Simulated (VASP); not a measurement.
# ZrSc (P-6m2) in VASP: a series of runs

The runs below take ZrSc through single point, with r2SCAN.

All numbers are computed with VASP 6.6.1; they aren't measurements. Logs are shortened: lines on timing, memory, paths and dates and some standing lists are left out, and cuts for length are marked.

## (1) Starting point

It takes space group P-6m2 (No. 187, hexagonal). Conventional cell: a = 3.283 Å, b = 3.283 Å, c = 5.155 Å, α = 90.00°, β = 90.00°, γ = 120.00°. Zr (site symmetry -6m2) is surrounded by 6 Sc at 3.20 Å and 6 Zr at 3.28 Å. Sc (site symmetry -6m2) has 6 Zr at 3.20 Å and 6 Sc at 3.28 Å as nearest neighbours.

The cell comes from a database or a generator and needn't be the stable form of this composition.

## (2) Single point, r2SCAN

Contents of POSCAR:

```
ZrSc
1.0
    3.2828456700      0.0000000000      0.0000000000
   -1.6414228400      2.8430277500      0.0000000000
    0.0000000000      0.0000000000      5.1550053600
Zr Sc
1 1
Direct
    0.6666666667      0.3333333333      0.0000000000
    0.0000000000      0.0000000000      0.5000000000
```

Contents of INCAR.step1:

```
ALGO = Normal
EDIFF = 1E-4
ENCUT = 520
GGA = PE
ISMEAR = -1
LASPH = True
LCHARG = False
LREAL = False
LWAVE = True
NBANDS = 18
NELM = 60
PREC = Accurate
SIGMA = 0.1
```

Contents of INCAR.step2:

```
ALGO = Normal
EDIFF = 1E-6
ENCUT = 520
ISIF = 2
ISMEAR = -1
ISTART = 1
LASPH = True
LCHARG = False
LMIXTAU = True
LREAL = False
LWAVE = False
METAGGA = R2SCAN
NBANDS = 18
NELM = 60
PREC = Accurate
SIGMA = 0.1
```

Contents of KPOINTS:

```
k-points
0
Gamma
  6 6 4
```

Potentials or basis: VASP PAW PBE potentials, release 64 (Zr_sv, Sc_sv).

Launch:

```sh
$ cat potpaw_PBE.64/Zr_sv/POTCAR potpaw_PBE.64/Sc_sv/POTCAR > POTCAR
$ cp INCAR.step1 INCAR
$ mpirun -np 1 vasp_std > vasp.out
$ cp INCAR.step2 INCAR
$ mpirun -np 1 vasp_std > vasp.out
```

OUTCAR:

```text
EDIFF = 1E-6
   ENCUT = 520
   ISIF = 2
   ISMEAR = -1
   ISTART = 1
   LASPH = True
   LREAL = False
   METAGGA = R2SCAN
   NELM = 60
   PREC = Accurate

 ion  position               nearest neighbor table
   1  0.667  0.333  0.000-   2 3.20   2 3.20   2 3.20   2 3.20   2 3.20   2 3.20
   2  0.000  0.000  0.500-   1 3.20   1 3.20   1 3.20   1 3.20   1 3.20   1 3.20

  LATTYP: Found a hexagonal cell.
 ALAT       =     3.2828456700
 C/A-ratio  =     1.5702856236

  Lattice vectors:

 A1 = (   3.2828456700,   0.0000000000,   0.0000000000)
 A2 = (  -1.6414228400,   2.8430277500,   0.0000000000)
 A3 = (   0.0000000000,   0.0000000000,   5.1550053600)

Analysis of symmetry for initial positions (statically):
=====================================================================
 Subroutine PRICEL returns:
 Original cell was already a primitive cell.

 Routine SETGRP: Setting up the symmetry group for a
 hexagonal supercell.

 Subroutine GETGRP returns: Found 12 space group operations
 (whereof 12 operations were pure point group operations)
 out of a pool of 24 trial point group operations.

The static configuration has the point symmetry D_3h.

Analysis of symmetry for dynamics (positions and initial velocities):
=====================================================================
 Subroutine PRICEL returns:
 Original cell was already a primitive cell.

 Routine SETGRP: Setting up the symmetry group for a
 hexagonal supercell.

 Subroutine GETGRP returns: Found 12 space group operations
 (whereof 12 operations were pure point group operations)
 out of a pool of 24 trial point group operations.

The dynamic configuration has the point symmetry D_3h.

 Subroutine INISYM returns: Found 12 space group operations
 (whereof 12 operations are pure point group operations),
 and found     1 'primitive' translations

----------------------------------------------------------------------------------------

                                     Primitive cell

  volume of cell :      48.1128

  direct lattice vectors                    reciprocal lattice vectors
     3.282845670  0.000000000  0.000000000     0.304613771  0.175868843  0.000000000
    -1.641422840  2.843027750  0.000000000     0.000000000  0.351737685  0.000000000
     0.000000000  0.000000000  5.155005360     0.000000000  0.000000000  0.193986219

  length of vectors
     3.282845670  3.282845675  5.155005360     0.351737686  0.351737685  0.193986219

  position of ions in fractional coordinates (direct lattice)
     0.666666667  0.333333333  0.000000000
     0.000000000  0.000000000  0.500000000

  ion indices of the primitive-cell ions
   primitive index   ion index
                 1           1
                 2           2

----------------------------------------------------------------------------------------

 KPOINTS: k-points

Automatic generation of k-mesh.
 Grid dimensions read from file:
 generate k-points for:    6    6    4

 Generating k-lattice:

  Cartesian coordinates                     Fractional coordinates (reciprocal lattice)
     0.050768962  0.029311474  0.000000000     0.166666667  0.000000000  0.000000000
     0.000000000  0.058622948  0.000000000     0.000000000  0.166666667  0.000000000
     0.000000000  0.000000000  0.048496555     0.000000000  0.000000000  0.250000000

  Length of vectors
     0.058622948  0.058622948  0.048496555

  Shift w.r.t. Gamma in fractional coordinates (k-lattice)
     0.000000000  0.000000000  0.000000000

 Subroutine IBZKPT returns following result:
 ===========================================

 Found     21 irreducible k-points:

 Following reciprocal coordinates:
            Coordinates               Weight
  0.000000  0.000000  0.000000      1.000000
  0.166667  0.000000  0.000000      6.000000
  0.333333 -0.000000  0.000000      6.000000
  0.500000  0.000000  0.000000      3.000000
  0.166667  0.166667  0.000000      6.000000
  0.333333  0.166667  0.000000     12.000000
[... 13 lines left out ...]
  0.333333  0.166667  0.500000     12.000000
  0.333333  0.333333  0.500000      2.000000
   k-points           NKPTS =     21   k-points in BZ     NKDIM =     21   number of bands    NBANDS=     18
   number of dos      NEDOS =    301   number of ions     NIONS =      2
   total plane-waves  NPLWV =  23040
   dimension x,y,z NGX =    24 NGY =   24 NGZ =   40
   dimension x,y,z NGXF=    48 NGYF=   48 NGZF=   80
   ions per type =               1   1
   NGX,Y,Z   is equivalent  to a cutoff of  12.15, 12.15, 12.90 a.u.
   NGXF,Y,Z  is equivalent  to a cutoff of  24.31, 24.31, 25.80 a.u.
 SYSTEM =  unknown system
   PREC   = accura    normal or accurate (medium, high low for compatibility)
   ISTART =      1    job   : 0-new  1-cont  2-samecut
   ICHARG =      0    charge: 1-file 2-atom 10-const
   ISPIN  =      1    spin polarized calculation?
   LNONCOLLINEAR =      F non collinear calculations
   LSORBIT =      F    spin-orbit coupling
   LASPH  =      T    aspherical Exc in radial PAW
   ENCUT  =  520.0 eV  38.22 Ry    6.18 a.u.   6.10  6.10  9.58*2*pi/ulx,y,z
   NELM   =     60;   NELMIN=  2; NELMDL=  0     # of ELM steps
   EDIFF  = 0.1E-05   stopping-criterion for ELM
   LREAL  =      F    real-space projection
   EDIFFG = 0.1E-04   stopping-criterion for IOM
   NSW    =      0    number of steps for IOM
   IBRION =     -1    ionic relax: 0-MD 1-quasi-New 2-CG
   NFREE  =      0    steps in history (QN), initial steepest desc. (CG)
   ISIF   =      2    stress and relaxation
   ISYM   =      2    0-nonsym 1-usesym 2-fastsym
   POTIM  = 0.5000    time-step for ionic-motion
   TEBEG  =    0.0;   TEEND  =   0.0 temperature during run
   PSTRESS=    0.0 pullay stress
   NELECT =      23.0000    total number of electrons
   NUPDOWN=      -1.0000    fix difference up-down
   EMIN   =  10.00;   EMAX   =-10.00  energy-range for DOS
   EFERMI =   0.00;   METHOD = LEGACY
   ISMEAR =    -1;   SIGMA  =   0.10  broadening in eV -4-tet -1-fermi 0-gaus
   EFERMI_NEDOS =   21; number of points for ismear=-14 and -15
   IALGO  =     38    algorithm
   IMIX   =      4    mixing-type and parameters
     AMIX     =   0.40;   BMIX     =  1.00
     AMIX_MAG =   1.60;   BMIX_MAG =  1.00
  volume/ion in A,a.u.               =      24.06       162.34
  Fermi-wavevector in a.u.,A,eV,Ry     =   1.280061  2.418964 22.293898  1.638555
  Thomas-Fermi vector in A             =   2.412510
   LORBIT       =      0    0 simple, 1 ext, 2 COOP (PROOUT), +10 PAW based schemes
   METAGGA = R2SCAN    functional components
   LHFCALC =     F    Hartree Fock is set to
   AEXX    =    0.0000 exact exchange contribution
   IVDW    =     0    specifies the selected vdW correction
   LEPSILON=     F    determine dielectric tensor
   LRPA    =     F    only Hartree local field effects (RPA)
 non-spin polarized calculation
  energy-cutoff  :      520.00
  volume of cell :       48.11
 maximum number of plane-waves:      1314
   NGX = 13   NGY = 13   NGZ = 19

 number of electron      23.0000001 magnetization

 Free energy of the ion-electron system (eV)
  ---------------------------------------------------
  ext. energy  EPLUGINS =         0.00000000
  ---------------------------------------------------
  free energy    TOTEN  =       -34.14909410 eV

  energy without entropy =      -34.06140038  energy(sigma->0) =      -34.10524724

 E-fermi :   6.1489     XC(G=0): -11.2561

 val. band max:        6.1271649361   @ k =   0.5000   0.0000   0.5000
 cond. band min:       6.1523368170   @ k =   0.3333   0.3333   0.5000
 fundamental gap:      0.0251718809
 Fermi energy:         6.1488994156

 k-point     1 :       0.0000    0.0000    0.0000
  band No.  band energies     occupation
      1     -45.2282      2.00000
      2     -44.1927      2.00000
      3     -22.9911      2.00000
      4     -22.7324      2.00000
      5     -22.7323      2.00000
      6     -21.5226      2.00000
[... 10 lines left out ...]
     17       8.7553      0.00000
     18       8.7553      0.00000

 k-point     2 :       0.1667    0.0000    0.0000
  band No.  band energies     occupation
      1     -45.2179      2.00000
      2     -44.1748      2.00000
      3     -22.9621      2.00000
      4     -22.8091      2.00000
      5     -22.7507      2.00000
      6     -21.5194      2.00000
[... 10 lines left out ...]
     17       8.6397      0.00000
     18       8.8448      0.00000

 k-point     3 :       0.3333   -0.0000    0.0000
  band No.  band energies     occupation
      1     -45.1972      2.00000
      2     -44.1386      2.00000
      3     -22.9602      2.00000
      4     -22.9035      2.00000
      5     -22.7872      2.00000
      6     -21.6373      2.00000
[... 10 lines left out ...]
     17       9.8092      0.00000
     18      10.2005      0.00000

 k-point     4 :       0.5000    0.0000    0.0000
  band No.  band energies     occupation
      1     -45.1868      2.00000
      2     -44.1204      2.00000
      3     -23.0347      2.00000
      4     -22.8738      2.00000
      5     -22.8054      2.00000
      6     -21.7855      2.00000
[... 312 lines left out ...]
      4     -22.9001      2.00000
      5     -22.7911      2.00000
      6     -21.5376      2.00000
[... 10 lines left out ...]
     17      10.1958      0.00000
     18      10.2725      0.00000

 k-point    20 :       0.3333    0.1667    0.5000
  band No.  band energies     occupation
      1     -45.1865      2.00000
      2     -44.1207      2.00000
      3     -23.0144      2.00000
      4     -22.8949      2.00000
      5     -22.8445      2.00000
      6     -21.6813      2.00000
[... 10 lines left out ...]
     17      10.5580      0.00000
     18      10.7755      0.00000

 k-point    21 :       0.3333    0.3333    0.5000
  band No.  band energies     occupation
      1     -45.1816      2.00000
      2     -44.1112      2.00000
      3     -22.9706      2.00000
      4     -22.9379      2.00000
      5     -22.8906      2.00000
      6     -21.5993      2.00000
[... 10 lines left out ...]
     17      10.3085      0.00000
     18      10.5765      0.00000

------------------------ aborting loop because EDIFF is reached ----------------------------------------

  FORCE on cell =-STRESS in cart. coord.  units (eV):
  Direction    XX          YY          ZZ          XY          YZ          ZX
  --------------------------------------------------------------------------------------
  -------------------------------------------------------------------------------------
  Total       -0.1174336     -0.1174336      0.0434258      0.0000000      0.0000000     -0.0000000
  in kB       -3.9105882     -3.9105882      1.4460995      0.0000000      0.0000000     -0.0000000
  external PRESSURE =      -2.1250257 kB  Pullay stress =       0.0000000 kB

 VOLUME and BASIS-vectors are now :
 -----------------------------------------------------------------------------
  energy-cutoff  :      520.00
  volume of cell :       48.11
      direct lattice vectors                 reciprocal lattice vectors
     3.282845670  0.000000000  0.000000000     0.304613771  0.175868843  0.000000000
    -1.641422840  2.843027750  0.000000000     0.000000000  0.351737685  0.000000000
     0.000000000  0.000000000  5.155005360     0.000000000  0.000000000  0.193986219

 POSITION                                       TOTAL-FORCE (eV/Angst)
 -----------------------------------------------------------------------------------
      1.64142      0.94768      0.00000        -0.000000      0.000000      0.000000
      0.00000      0.00000      2.57750         0.000000      0.000000      0.000000
 -----------------------------------------------------------------------------------
    total drift:                               -0.000000      0.000000      0.000000

  FREE ENERGIE OF THE ION-ELECTRON SYSTEM (eV)
  ---------------------------------------------------
  free  energy   TOTEN  =       -34.1490941035 eV

  energy  without entropy=      -34.0614003765  energy(sigma->0) =      -34.10524724
```

Wall time 35 s (1 thread of Intel Xeon 6975P-C (Granite Rapids), shared host); peak memory 0.17 GiB.

Results:

```
Free energy            : -34.1491 eV
Pressure               : -0.2 GPa
Band gap on the k mesh : none (metal or under the smearing width)
```

Caveat: the k mesh is coarse (spacing up to 0.37 Å⁻¹), so the values aren't converged; the PAW data sets were made with another functional, which shifts forces and pressure a little.

## (3) Single point, r2SCAN

POSCAR is that of step 2.

Contents of INCAR.step1:

```
SYSTEM = ZrSc
ALGO = Normal
EDIFF = 1E-4
ENCUT = 520
GGA = PE
ISMEAR = -1
LASPH = .True.
LCHARG = .False.
LREAL = .False.
LWAVE = .True.
NBANDS = 18
NELM = 100
PREC = Accurate
SIGMA = 0.1
```

Contents of INCAR.step2:

```
SYSTEM = ZrSc
ALGO = Normal
EDIFF = 1E-6
ENCUT = 520
ISIF = 2
ISMEAR = -1
ISTART = 1
LASPH = .True.
LCHARG = .False.
LMIXTAU = .True.
LREAL = .False.
LWAVE = .False.
METAGGA = R2SCAN
NBANDS = 18
NELM = 100
PREC = Accurate
SIGMA = 0.1
```

Contents of KPOINTS:

```
k-points
0
Gamma
  8 8 5
  0 0 0
```

Potentials or basis: VASP PAW PBE potentials, release 64 (Zr_sv, Sc_sv).

Launch:

```sh
$ cat potpaw_PBE.64/Zr_sv/POTCAR potpaw_PBE.64/Sc_sv/POTCAR > POTCAR
$ cp INCAR.step1 INCAR
$ mpirun -np 1 vasp_std > vasp.out
$ cp INCAR.step2 INCAR
$ mpirun -np 1 vasp_std > vasp.out
```

OUTCAR:

```text
SYSTEM = ZrSc
   EDIFF = 1E-6
   ENCUT = 520
   ISIF = 2
   ISMEAR = -1
   ISTART = 1
   LASPH = .True.
   LREAL = .False.
   METAGGA = R2SCAN
   NELM = 100
   PREC = Accurate

 ion  position               nearest neighbor table
   1  0.667  0.333  0.000-   2 3.20   2 3.20   2 3.20   2 3.20   2 3.20   2 3.20
   2  0.000  0.000  0.500-   1 3.20   1 3.20   1 3.20   1 3.20   1 3.20   1 3.20

  LATTYP: Found a hexagonal cell.
 ALAT       =     3.2828456700
 C/A-ratio  =     1.5702856236

  Lattice vectors:

 A1 = (   3.2828456700,   0.0000000000,   0.0000000000)
 A2 = (  -1.6414228400,   2.8430277500,   0.0000000000)
 A3 = (   0.0000000000,   0.0000000000,   5.1550053600)

Analysis of symmetry for initial positions (statically):
=====================================================================
 Subroutine PRICEL returns:
 Original cell was already a primitive cell.

 Routine SETGRP: Setting up the symmetry group for a
 hexagonal supercell.

 Subroutine GETGRP returns: Found 12 space group operations
 (whereof 12 operations were pure point group operations)
[... 155 lines left out ...]
 Free energy of the ion-electron system (eV)
  ---------------------------------------------------
  ext. energy  EPLUGINS =         0.00000000
  ---------------------------------------------------
  free energy    TOTEN  =       -34.14813253 eV

  energy without entropy =      -34.05992936  energy(sigma->0) =      -34.10403095

 E-fermi :   6.1580     XC(G=0): -11.2564

 val. band max:        6.1359845346   @ k =   0.2500   0.2500   0.4000
 cond. band min:       6.1797319796   @ k =   0.2500  -0.0000   0.0000
 fundamental gap:      0.0437474450
 Fermi energy:         6.1579708733

 k-point     1 :       0.0000    0.0000    0.0000
  band No.  band energies     occupation
      1     -45.2151      2.00000
      2     -44.2117      2.00000
      3     -22.9832      2.00000
      4     -22.7163      2.00000
      5     -22.7162      2.00000
      6     -21.5281      2.00000
[... 481 lines left out ...]
      5     -22.7752      2.00000
      6     -21.6983      2.00000
[... 10 lines left out ...]
     17      10.2966      0.00000
     18      10.4408      0.00000

 [... further k-points ...]
[... 5 lines left out ...]
  --------------------------------------------------------------------------------------
  -------------------------------------------------------------------------------------
  Total       -0.0680329     -0.0680329      0.0107560      0.0000000     -0.0000000      0.0000000
  in kB       -2.2655251     -2.2655251      0.3581789      0.0000000     -0.0000000      0.0000000
  external PRESSURE =      -1.3909571 kB  Pullay stress =       0.0000000 kB

 VOLUME and BASIS-vectors are now :
 -----------------------------------------------------------------------------
  energy-cutoff  :      520.00
  volume of cell :       48.11
      direct lattice vectors                 reciprocal lattice vectors
     3.282845670  0.000000000  0.000000000     0.304613771  0.175868843  0.000000000
    -1.641422840  2.843027750  0.000000000     0.000000000  0.351737685  0.000000000
     0.000000000  0.000000000  5.155005360     0.000000000  0.000000000  0.193986219

 POSITION                                       TOTAL-FORCE (eV/Angst)
 -----------------------------------------------------------------------------------
      1.64142      0.94768      0.00000        -0.000000     -0.000000      0.000000
      0.00000      0.00000      2.57750         0.000000      0.000000      0.000000
 -----------------------------------------------------------------------------------
    total drift:                               -0.000000      0.000000      0.000000

  FREE ENERGIE OF THE ION-ELECTRON SYSTEM (eV)
  ---------------------------------------------------
  free  energy   TOTEN  =       -34.1481325334 eV

  energy  without entropy=      -34.0599293604  energy(sigma->0) =      -34.10403095
```

OUTCAR.step1:

```text
SYSTEM = ZrSc
   EDIFF = 1E-4
   ENCUT = 520
   GGA = PE
   ISMEAR = -1
   LASPH = .True.
   LREAL = .False.
[... 725 lines left out ...]
      1.64142      0.94768      0.00000         0.000000      0.000000      0.000000
      0.00000      0.00000      2.57750        -0.000000      0.000000      0.000000
 -----------------------------------------------------------------------------------
    total drift:                               -0.000000      0.000000      0.000000

  FREE ENERGIE OF THE ION-ELECTRON SYSTEM (eV)
  ---------------------------------------------------
  free  energy   TOTEN  =       -14.8148295153 eV

  energy  without entropy=      -14.7177274647  energy(sigma->0) =      -14.76627849
```

OSZICAR.step1:

```text
N       E                     dE             d eps       ncg     rms          rms(c)
DAV:   1     0.285513861104E+03    0.28551E+03   -0.11856E+04  1080   0.128E+03
DAV:   2     0.592551113745E+01   -0.27959E+03   -0.27488E+03  1136   0.433E+02
DAV:   3    -0.143720284760E+02   -0.20298E+02   -0.19799E+02  1844   0.114E+02
DAV:   4    -0.158703402692E+02   -0.14983E+01   -0.14934E+01  1722   0.234E+01
DAV:   5    -0.159530335659E+02   -0.82693E-01   -0.82674E-01  1824   0.381E+00    0.108E+01
DAV:   6    -0.151026341923E+02    0.85040E+00   -0.47805E+00  1648   0.233E+01    0.410E+00
DAV:   7    -0.149554652582E+02    0.14717E+00   -0.33551E+00  1826   0.800E+00    0.262E+00
DAV:   8    -0.148163714267E+02    0.13909E+00   -0.79966E-01  1656   0.736E+00    0.843E-01
DAV:   9    -0.148165859674E+02   -0.21454E-03   -0.35030E-02  1652   0.196E+00    0.262E-01
DAV:  10    -0.148148215030E+02    0.17645E-02   -0.11517E-02  1644   0.789E-01    0.587E-02
DAV:  11    -0.148148295153E+02   -0.80123E-05   -0.11923E-04   880   0.102E-01
   1 F= -.14814830E+02 E0= -.14766278E+02  d E =-.971021E-01
```

It took 48 s on 1 thread of Intel Xeon 6975P-C (Granite Rapids), shared host; peak memory 0.17 GiB.

Results:

* Free energy: -34.1481 eV
* Pressure: -0.1 GPa
* Band gap on the k mesh: none (metal or under the smearing width)

Stress tensor (GPa, compression positive):
```
-0.23  0.00  0.00
 0.00 -0.23  0.00
 0.00  0.00  0.04
```

Levels at points of the mesh, in eV from the Fermi level:
| k point | band 9 | band 10 | band 11 | band 12 | band 13 | band 14 |
| --- | --- | --- | --- | --- | --- | --- |
| (0.00, 0.00, 0.00) | -5.64 | -2.39 | 0.84 | 1.41 | 1.41 | 1.85 |
| (0.50, 0.00, 0.00) | -2.30 | -1.51 | -1.41 | -0.43 | 1.27 | 1.35 |

Caveat: the PAW data sets were made with another functional, which shifts forces and pressure a little.

(Part 1 of 2 ends here.)
